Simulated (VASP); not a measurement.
# Al2GeH2O6 (P1) in VASP: notebook, part 2 of 2

VASP 6.6.1. Earlier steps stand in the parts before.

## (4) Single point, PBEsol

Input file INCAR:

```
SYSTEM = Al2GeH2O6
ALGO = Normal
EDIFF = 1E-7
ENCUT = 520
GGA = PS
ISIF = 2
ISMEAR = -1
LASPH = .TRUE.
LCHARG = .FALSE.
LREAL = Auto
LWAVE = .FALSE.
NBANDS = 75
NELM = 80
PREC = Accurate
SIGMA = 0.05
```

Input file KPOINTS:

```
k-points
0
G
  2 2 1
  0 0 0
```

Input file POSCAR:

```
Al2GeH2O6
1.0
    2.7592250000     -4.3086860000      0.0000000000
    2.7592250000      4.3086860000      0.0000000000
   -2.0676930000      0.0000000000      9.0087460000
Al Ge H O
4 2 4 12
Direct
    0.2967788258      0.6038794128      0.0940752464
    0.4858603031      0.7369809464      0.4163065537
    0.6919276827      0.4835578920      0.9342920757
    0.6258867457      0.3388850936      0.5970531304
    0.7651302418      0.3096549530      0.2525878741
    0.2914256160      0.7633096196      0.7558432661
    0.1304862584      0.9885204712      0.1423283551
    0.1642163481      0.9927984262      0.4846290483
    0.9951114597      0.1843074234      0.9234359588
    0.9731895069      0.0971915809      0.6381132291
    0.7350163012      0.5296404627      0.4284836092
    0.5270908794      0.3741672271      0.1329374810
    0.3591357146      0.5352682988      0.5969754281
    0.4779004350      0.6644770387      0.9321386129
    0.1480539824      0.4312957874      0.2692161595
    0.5668837705      0.8979359752      0.2347385530
    0.9141687295      0.5541981956      0.7378052395
    0.4102984682      0.1512635791      0.7817292218
    0.0785345621      0.8078752474      0.0659692259
    0.3274220829      0.9857898544      0.4656141931
    0.9391450691      0.3143142042      0.9731987116
    0.7814628198      0.0304682010      0.5744084693
```

The run is started by

```console
$ cat potpaw_PBE.64/Al/POTCAR potpaw_PBE.64/Ge_d/POTCAR potpaw_PBE.64/H/POTCAR potpaw_PBE.64/O/POTCAR > POTCAR
$ mpirun -np 1 vasp_std > vasp.out
```

It took 2.7 min on 1 thread of Oxide Virtual Turin-like, shared host; peak memory 0.3 GiB.

Results (log left out):

```
Free energy            : -145.5585 eV
Pressure               : -6.7 GPa
Largest force          : 6.034 eV/Å
Band gap on the k mesh : 2.22 eV
```

Forces in eV/Å, atoms in the order of the input:
```
Al  -0.559  0.011  0.862
Al  -0.394 -0.958  0.789
Al   0.381 -2.792  0.843
Al  -1.562  0.009 -2.697
Ge  -1.209  0.138  2.471
Ge   0.265 -2.847 -0.461
H   -0.598 -0.476 -1.057
H   -3.869  4.623  0.255
H   -0.985 -2.283 -1.871
H   -0.055 -0.108 -0.410
O   -1.101 -0.573 -0.713
O    1.053  0.550 -3.132
O    0.506  0.446  1.203
O    0.482  2.838 -2.054
O    0.070  0.575 -0.121
O    2.261  0.163  2.077
O    1.125  0.977  2.441
O   -0.308 -0.733 -0.213
O   -0.513  1.072 -0.240
O    3.756 -3.382  0.021
O    0.375  1.429  2.146
O    0.878  1.321 -0.138
```

Stress tensor (GPa, compression positive):
```
 -4.71  -3.68   0.71
 -3.68  -4.62  -0.60
  0.71  -0.60 -10.90
```

Levels at points of the mesh, in eV from the valence-band top:
```tsv
k point	band 56	band 57	band 58	band 59	band 60	band 61
(0.00, 0.00, 0.00)	-0.58	-0.36	0.00	2.22	3.88	6.07
(0.50, 0.00, 0.00)	-0.85	-0.60	-0.46	3.39	4.74	6.07
(0.00, 0.50, 0.00)	-0.94	-0.77	-0.62	3.51	4.67	6.11
(0.50, 0.50, 0.00)	-0.66	-0.61	-0.07	3.23	4.34	5.59
```

Caveat: the k points lie up to 0.70 Å⁻¹ apart; the atoms stand as in a frame of molecular dynamics; the PAW data sets were made with another functional, which shifts forces and pressure a little.

## (5) Single point, PBEsol

Input file INCAR:

```
PREC = Accurate
ENCUT = 520
EDIFF = 1E-6
ISMEAR = -1
SIGMA = 0.05
LREAL = Auto
LASPH = True
NELM = 80
ALGO = Normal
ISIF = 2
LWAVE = False
LCHARG = True
GGA = PS
LELF = True
LVHAR = True
NBANDS = 75
```

Input file KPOINTS:

```
Automatic mesh
0
Gamma
  2 2 1
```

Input file POSCAR:

```
Al2GeH2O6
1.0
    2.7592250000     -4.3086860000      0.0000000000
    2.7592250000      4.3086860000      0.0000000000
   -2.0676930000      0.0000000000      9.0087460000
Al Ge H O
4 2 4 12
Direct
    0.3188985315      0.6139768918      0.1178188396
    0.4408645690      0.7411417301      0.4248316025
    0.7485937519      0.4822248404      0.9124688386
    0.5315974444      0.2832386640      0.5983074670
    0.7406186924      0.3256197809      0.2640101075
    0.2756408894      0.7536520510      0.7614045284
    0.1449403715      0.9666293969      0.1078840496
    0.0522323410      0.9709579107      0.4304372662
    0.9750858453      0.1261959517      0.9430724321
    0.9733097599      0.2636502488      0.5432387593
    0.6279728273      0.5076113064      0.4334454540
    0.5765786686      0.4097992839      0.1114472536
    0.3273643921      0.5493810348      0.5874846510
    0.4800622600      0.6751101238      0.9242573828
    0.1289555790      0.4964690158      0.2808381988
    0.5966781023      0.9381975354      0.2491023723
    0.8897531217      0.6061863916      0.7403583140
    0.4786913800      0.1444131336      0.7788320372
    0.0986437564      0.7742557644      0.0434910697
    0.2429564421      0.9721578738      0.4981270423
    0.9911546203      0.3034739678      0.9907039226
    0.7788459443      0.1260947343      0.5610769801
```

The run is started by

```console
$ cat potpaw_PBE.64/Al/POTCAR potpaw_PBE.64/Ge_d/POTCAR potpaw_PBE.64/H/POTCAR potpaw_PBE.64/O/POTCAR > POTCAR
$ mpirun -np 1 vasp_std > vasp.out
```

Wall time 3.5 min (1 thread of Oxide Virtual Turin-like, shared host); peak memory 0.31 GiB.

The run converged. Its results:

- Free energy: -146.5663 eV
- Pressure: -6.9 GPa
- Largest force: 5.128 eV/Å
- Band gap on the k mesh: 2.39 eV

Forces on the atoms (eV/Å):
```
Al  -0.111 -1.966 -2.746
Al   0.835  0.258  1.980
Al  -0.515  0.430  1.670
Al   3.553  1.346  0.859
Ge  -0.067  1.775  1.189
Ge   0.337 -2.366  0.426
H   -0.691 -0.283 -1.156
H    1.038 -2.878  2.223
H   -1.355 -2.004 -1.357
H   -0.059  0.050  0.462
O    0.516 -2.691 -2.565
O   -0.429  0.869 -0.023
O   -0.295  0.570  2.292
O    0.554 -0.052 -1.643
O   -0.149 -0.151 -0.085
O   -0.260 -0.006  1.262
O   -0.033  0.251  1.091
O   -0.615  0.367 -0.172
O    1.298  3.004  0.852
O   -2.659  2.072 -3.865
O    0.399  2.082  0.852
O   -1.292 -0.676 -1.546
```

Stress tensor (GPa, compression positive):
```
-4.14  2.38  1.99
 2.38 -7.78  2.15
 1.99  2.15 -8.63
```

Levels at points of the mesh, in eV from the valence-band top:
```
           k point  band 55  band 56  band 57  band 58  band 59  band 60  band 61  band 62
(0.00, 0.00, 0.00)    -0.86    -0.68    -0.60     0.00     2.39     4.01     5.52     6.17
(0.50, 0.00, 0.00)    -1.04    -0.98    -0.80    -0.41     4.00     4.65     5.78     6.64
(0.00, 0.50, 0.00)    -0.93    -0.85    -0.81    -0.46     3.96     4.67     5.60     6.84
(0.50, 0.50, 0.00)    -0.93    -0.79    -0.78    -0.15     3.59     4.09     5.63     6.50
```

Caveat: the k points lie up to 0.70 Å⁻¹ apart; the atoms stand as in a frame of molecular dynamics; the PAW data sets were made with another functional, which shifts forces and pressure a little.

## (6) Single point, PBEsol

Input file INCAR:

```
SYSTEM = Al2GeH2O6
  PREC = Accurate
  ENCUT = 520
  EDIFF = 1E-7
  ISMEAR = -1
  SIGMA = 0.05
  LREAL = Auto
  LASPH = .True.
  NELM = 80
  ALGO = Normal
  ISIF = 2
  LWAVE = .False.
  LCHARG = .True.
  GGA = PS
  LELF = .True.
  LVHAR = .True.
  NBANDS = 75
```

Input file KPOINTS:

```
regular mesh
0
Gamma
  2 2 1
  0 0 0
```

Input file POSCAR:

```
Al2GeH2O6
1.0
    2.7592250000     -4.3086860000      0.0000000000
    2.7592250000      4.3086860000      0.0000000000
   -2.0676930000      0.0000000000      9.0087460000
Al Ge H O
4 2 4 12
Direct
    0.2902087173      0.6234657706      0.0941307481
    0.3485667306      0.7206755359      0.4216680102
    0.7408689344      0.4755212159      0.9285199072
    0.5604995470      0.3311488819      0.6116278559
    0.7078963689      0.3051981913      0.2644763211
    0.3231962785      0.7488712987      0.7783436230
    0.0014885056      0.9433533804      0.0457666361
   -0.0446633632      0.8719734026      0.4257085281
    0.9091075172      0.1626850580      0.9121358289
    0.9163268720      0.0946146377      0.5594230318
    0.6236613435      0.4823189481      0.4183157123
    0.5157850976      0.3944023837      0.1076620431
    0.3132290117      0.5258924548      0.6180438432
    0.4974521932      0.7066110876      0.9330599398
    0.0750483277      0.4383609479      0.2656640558
    0.5042569624      0.9204859473      0.2433080031
    0.8945059346      0.5548432160      0.7621926515
    0.4414658166      0.1362451531      0.7772113899
    0.0606975094      0.7891098374      0.0278618134
    0.1465278947      0.9577264828      0.4778689509
    0.9748180142      0.2956782486      1.0086531466
    0.7109204577      0.0516243289      0.5551272064
```

Potentials or basis: VASP PAW PBE potentials, release 64 (Al, Ge_d, H, O).

The run is started by

```console
$ cat potpaw_PBE.64/Al/POTCAR potpaw_PBE.64/Ge_d/POTCAR potpaw_PBE.64/H/POTCAR potpaw_PBE.64/O/POTCAR > POTCAR
$ mpirun -np 1 vasp_std > vasp.out
```

OUTCAR:

```text
SYSTEM = Al2GeH2O6
   PREC = Accurate
   ENCUT = 520
   EDIFF = 1E-7
   ISMEAR = -1
   LREAL = Auto
   LASPH = .True.
   NELM = 80
   ISIF = 2
   GGA = PS

 ion  position               nearest neighbor table
   1  0.290  0.623  0.094-  16 1.77  21 1.77  19 1.80  14 1.92  12 1.96  15 2.13   3 2.78   2 2.97
                             6 3.07   3 3.20
   2  0.349  0.721  0.422-  15 1.86  20 1.96  22 2.04  16 2.11  13 2.16  11 2.22   1 2.97   4 3.07
                             5 3.11   4 3.23
   3  0.741  0.476  0.929-  19 1.78  17 1.82  21 1.92  18 2.00  14 2.05   9 2.11  12 2.11   1 2.78
                             4 2.87   1 3.20
[... 532 lines left out ...]
  Total       -5.0594022    -11.9806677     -1.7243585      1.2039885      1.3198524      5.6259449
  in kB      -37.8428200    -89.6118212    -12.8976877      9.0054751      9.8721027     42.0803900
  external PRESSURE =     -46.7841096 kB  Pullay stress =       0.0000000 kB

 VOLUME and BASIS-vectors are now :
 -----------------------------------------------------------------------------
  energy-cutoff  :      520.00
  volume of cell :      214.20
      direct lattice vectors                 reciprocal lattice vectors
     2.759225000 -4.308686000  0.000000000     0.181210304 -0.116044660  0.041591502
     2.759225000  4.308686000  0.000000000     0.181210304  0.116044660  0.041591502
    -2.067693000  0.000000000  9.008746000     0.000000000  0.000000000  0.111003241

 POSITION                                       TOTAL-FORCE (eV/Angst)
 -----------------------------------------------------------------------------------
      2.32640      1.43590      0.84800         0.501911     -1.930918      0.778035
      2.07840      1.60330      3.79870         1.453982     -0.595811      0.806938
      1.43640     -1.14330      8.36480        -2.101250      1.183195      1.005588
      1.19560     -0.98820      5.51000        -0.074755     -0.898311     -1.464713
      2.24850     -1.73510      2.38260        -1.850964      3.274697     -1.301568
      1.34870      1.83410      7.01190        -1.225737      3.878296     -2.058127
[... 14 lines left out ...]
      3.48769     -2.92620      0.07795        -2.252102      0.440040     -2.591674
      0.95620     -2.84070      5.00100        -1.908976      2.162411     -0.872932
 -----------------------------------------------------------------------------------
    total drift:                               -0.001126      0.006412      0.004979

  FREE ENERGIE OF THE ION-ELECTRON SYSTEM (eV)
  ---------------------------------------------------
  free  energy   TOTEN  =      -145.8194772250 eV

  energy  without entropy=     -145.8194772249  energy(sigma->0) =     -145.81947722
```

OSZICAR:

```text
N       E                     dE             d eps       ncg     rms          rms(c)
DAV:   1     0.132891764825E+04    0.13289E+04   -0.55216E+04   909   0.263E+03
DAV:   2     0.149742168408E+03   -0.11792E+04   -0.10756E+04   696   0.939E+02
DAV:   3    -0.138231450097E+03   -0.28797E+03   -0.28307E+03   657   0.234E+02
DAV:   4    -0.162181840428E+03   -0.23950E+02   -0.23755E+02   744   0.810E+01
DAV:   5    -0.163001751195E+03   -0.81991E+00   -0.81763E+00   720   0.147E+01    0.247E+01
DAV:   6    -0.145832907834E+03    0.17169E+02   -0.57806E+01   912   0.903E+01    0.883E+00
DAV:   7    -0.145976513774E+03   -0.14361E+00   -0.61821E+00   696   0.926E+00    0.534E+00
DAV:   8    -0.145840082333E+03    0.13643E+00   -0.60068E-01   896   0.499E+00    0.157E+00
DAV:   9    -0.145815992038E+03    0.24090E-01   -0.13786E-01   976   0.289E+00    0.381E-01
DAV:  10    -0.145818161317E+03   -0.21693E-02   -0.14371E-02   720   0.679E-01    0.221E-01
DAV:  11    -0.145819198784E+03   -0.10375E-02   -0.15581E-03   720   0.211E-01    0.849E-02
DAV:  12    -0.145819407653E+03   -0.20887E-03   -0.33413E-04   904   0.119E-01    0.265E-02
DAV:  13    -0.145819462971E+03   -0.55318E-04   -0.71929E-05   696   0.406E-02    0.106E-02
DAV:  14    -0.145819473308E+03   -0.10337E-04   -0.13270E-05   784   0.195E-02    0.599E-03
DAV:  15    -0.145819476832E+03   -0.35238E-05   -0.38634E-06   760   0.107E-02    0.352E-03
DAV:  16    -0.145819477185E+03   -0.35350E-06   -0.69564E-07   712   0.470E-03    0.142E-03
DAV:  17    -0.145819477225E+03   -0.39863E-07   -0.25276E-07   600   0.244E-03
   1 F= -.14581948E+03 E0= -.14581948E+03  d E =-.115289E-09
```

Wall time 2.6 min (1 thread of Oxide Virtual Turin-like, shared host); peak memory 0.3 GiB.

What came out:

- Free energy: -145.8195 eV
- Pressure: -4.7 GPa
- Largest force: 5.559 eV/Å
- Band gap on the k mesh: 2.92 eV

Forces on the atoms (eV/Å):
```
Al   0.502 -1.931  0.778
Al   1.454 -0.596  0.807
Al  -2.101  1.183  1.006
Al  -0.075 -0.898 -1.465
Ge  -1.851  3.275 -1.302
Ge  -1.226  3.878 -2.058
H    1.171  0.628  0.858
H   -2.207  1.316 -1.511
H    0.438 -0.917  0.101
H    0.335 -0.263  0.121
O   -0.513  0.494  1.014
O    1.128 -1.266  0.226
O    1.032 -0.698 -1.167
O    0.023 -1.558  0.999
O    1.754 -0.471  1.704
O    0.084 -0.622  1.623
O    1.351 -0.035 -0.749
O   -0.267 -0.305  0.606
O   -0.172  0.325  0.191
O    3.302 -4.143  1.683
O   -2.252  0.440 -2.592
O   -1.909  2.162 -0.873
```

Caveat: the k points lie up to 0.70 Å⁻¹ apart; the atoms stand as in a frame of molecular dynamics; the PAW data sets were made with another functional, which shifts forces and pressure a little.

## (7) Summary

| cell | gap on the mesh (eV) | pressure (GPa) | largest force (eV/Å) |
| --- | --- | --- | --- |
| as given, atomic positions A | 3.13 | -7.0 | 4.69 |
| as given, atomic positions B | 2.75 | -8.8 | 2.76 |
| as given, atomic positions C | 2.22 | -6.7 | 6.03 |
| as given, atomic positions D | 2.39 | -6.9 | 5.13 |
| as given, atomic positions E | 2.92 | -4.7 | 5.56 |

Alike in all rows: task single point; level PBEsol; potentials or basis VASP PAW PBE potentials, release 64 (Al, Ge_d, H, O); no spin polarisation; k mesh 2 × 2 × 1; cutoff (eV) 520; smearing fermi-dirac 0.05 eV.

Caveats: all runs use coarse meshes; the PAW data sets were made with another functional, which shifts forces and pressure a little; the atoms stand as in a frame of molecular dynamics (at least some runs).

Absolute energies hang on the potentials; compare differences alone.
